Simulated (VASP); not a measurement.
# Al, band structure: which settings are enough?

Al, Fm-3m (no. 225), 1 atom in the cell. PBE; PAW potentials Al (PBE set). VASP 6.6.1.

Wanted: band energies at the path's corners within 0.006 eV.

What the run is for: bands; Accuracy asked: tight; Route: KPOINTS_OPT.

Band energies at the path's corners: counted from the Fermi level of the mesh, whose own shifts they hold.

POSCAR:
```
Al
1.0
    0.0000000000      2.0248050000      2.0248050000
    2.0248050000      0.0000000000      2.0248050000
    2.0248050000      2.0248050000      0.0000000000
Al
1
Direct
    0.0000000000      0.0000000000      0.0000000000
```

The series start from Plane-wave cutoff (eV): 280; Smearing width (eV): 0.1; k-point mesh: 13 × 13 × 13; Electronic threshold (eV): 1e-6; Precision mode (PREC): Accurate; Bands in all (NBANDS): 16; Aspherical gradient terms in the spheres (LASPH): yes. Each series keeps the choices made before it, and each single choice may use up half of a tolerance.

## Plane-wave cutoff (eV)

| Plane-wave cutoff (eV) | Band energies at the path's corners, largest deviation (eV) | Time (s) |
|---|---|---|
| 190 | 0.1289 | 5.6 |
| 240 | 0.0722 | 6.9 |
| 280 | 0.0452 | 8.6 |
| 310 | 0.0378 | 9.1 |
| 380 | 0.0058 | 21 |
| 480 (reference) | 0.0000 | 24 |

## Smearing width (eV)

| Smearing width (eV) | Band energies at the path's corners, largest deviation (eV) | Time (s) |
|---|---|---|
| 0.4 | 0.0169 | 28 |
| 0.3 | 0.0082 | 23 |
| 0.2 | 0.0036 | 25 |
| 0.15 | 0.0050 | 23 |
| 0.1 | 0.0005 | 24 |
| 0.05 (reference) | 0.0000 | 26 |

These runs use the 13 × 13 × 13 mesh.

## k-point mesh

| k-point mesh | Band energies at the path's corners, largest deviation (eV) | Time (s) |
|---|---|---|
| 5 × 5 × 5 | 0.3885 | 13 |
| 6 × 6 × 6 | 0.3872 | 18 |
| 8 × 8 × 8 | 0.0983 | 16 |
| 10 × 10 × 10 | 0.1480 | 19 |
| 13 × 13 × 13 | 0.0702 | 24 |
| 15 × 15 × 15 | 0.1667 | 32 |
| 18 × 18 × 18 (reference) | 0.0000 | 47 |

## Electronic threshold (eV)

| Electronic threshold (eV) | Band energies at the path's corners, largest deviation (eV) | Time (s) |
|---|---|---|
| 0.001 | 0.0002 | 35 |
| 0.0001 | 0.0002 | 34 |
| 1e-5 | 0.0002 | 36 |
| 1e-6 | 0.0000 | 47 |
| 1e-7 (reference) | 0.0000 | 47 |

## Precision mode (PREC)

| Precision mode (PREC) | Band energies at the path's corners, largest deviation (eV) | Time (s) |
|---|---|---|
| SingleN | 0.0007 | 13 |
| Normal | 0.0001 | 16 |
| Accurate (reference) | 0.0000 | 35 |

## Bands in all (NBANDS)

| Bands in all (NBANDS) | Band energies at the path's corners, largest deviation (eV) | Time (s) |
|---|---|---|
| 7 | 0.0000 | 6.3 |
| 8 | 0.0000 | 7.6 |
| 9 | 0.0000 | 8.7 |
| 11 | 0.0001 | 10 |
| 16 | 0.0001 | 13 |
| 26 (reference) | 0.0000 | 21 |

## Aspherical gradient terms in the spheres (LASPH)

| Aspherical gradient terms in the spheres (LASPH) | Band energies at the path's corners, largest deviation (eV) | Time (s) |
|---|---|---|
| no | 0.0000 | 6.4 |
| yes (reference) | 0.0000 | 6.3 |

## Question

The rows run from the loosest to the tightest. For each series: choose the loosest value from which every tighter one stays within half of the tolerance.

## Answer

- Plane-wave cutoff (eV): 480, the tightest run, since the next looser one is off by more than half of the tolerance (convergence isn't shown beyond it)
- Smearing width (eV): 0.1
- k-point mesh: 18 × 18 × 18, the tightest run, since the next looser one is off by more than half of the tolerance (convergence isn't shown beyond it)
- Electronic threshold (eV): 0.001
- Precision mode (PREC): SingleN
- Bands in all (NBANDS): 7
- Aspherical gradient terms in the spheres (LASPH): no

## All choices together

| Input | Band energies at the path's corners, largest deviation (eV) | Time (s) |
|---|---|---|
| the program's defaults (naive) | 0.3798 | 2.2 |
| chosen settings | 0.0054 | 6.4 |
| reference settings throughout | 0.0000 | 68 |

The chosen settings stay within the tolerance of the reference run, but the reference itself isn't shown to be converged in: Plane-wave cutoff (eV), k-point mesh.

## The input

INCAR:
```
SYSTEM = Al
ALGO = Normal ; EDIFF = 0.001
ENCUT = 480 ; GGA = PE
GGA_COMPAT = .FALSE. ; ISMEAR = 1
LASPH = .FALSE. ; LCHARG = .FALSE.
LREAL = .FALSE. ; LWAVE = .FALSE.
NBANDS = 7 ; NELM = 120
PREC = SingleN ; SIGMA = 0.1
```

KPOINTS:
```
Automatic mesh
0
Gamma
  18 18 18
  0 0 0
```

KPOINTS_OPT:
```
path GXWKGLUWLK,UX
12
line-mode
reciprocal
 0.0000000000  0.0000000000  0.0000000000  G
 0.5000000000  0.0000000000  0.5000000000  X

 0.5000000000  0.0000000000  0.5000000000  X
 0.5000000000  0.2500000000  0.7500000000  W

 0.5000000000  0.2500000000  0.7500000000  W
 0.3750000000  0.3750000000  0.7500000000  K

 0.3750000000  0.3750000000  0.7500000000  K
 0.0000000000  0.0000000000  0.0000000000  G

 0.0000000000  0.0000000000  0.0000000000  G
 0.5000000000  0.5000000000  0.5000000000  L

 0.5000000000  0.5000000000  0.5000000000  L
 0.6250000000  0.2500000000  0.6250000000  U

 0.6250000000  0.2500000000  0.6250000000  U
 0.5000000000  0.2500000000  0.7500000000  W

 0.5000000000  0.2500000000  0.7500000000  W
 0.5000000000  0.5000000000  0.5000000000  L

 0.5000000000  0.5000000000  0.5000000000  L
 0.3750000000  0.3750000000  0.7500000000  K

 0.6250000000  0.2500000000  0.6250000000  U
 0.5000000000  0.0000000000  0.5000000000  X
```

Commands:
```
cat potpaw_PBE.64/Al/POTCAR > POTCAR
mpirun -np 1 vasp_std > vasp.out
```

The chosen input took VASP 6.6.1 6.4 s on 1 core (Intel Xeon Platinum 8488C (Sapphire Rapids)), a shared host.

## An input that fails: fixed density asked without a density file (and a path of k points in place of the mesh)

VASP's message: ERROR: charge density could not be read from file CHGCAR for ICHARG>10.

Changes against the starting input:
```
- NELM = 120
+ NELM = 82
+ ICHARG = 11
```
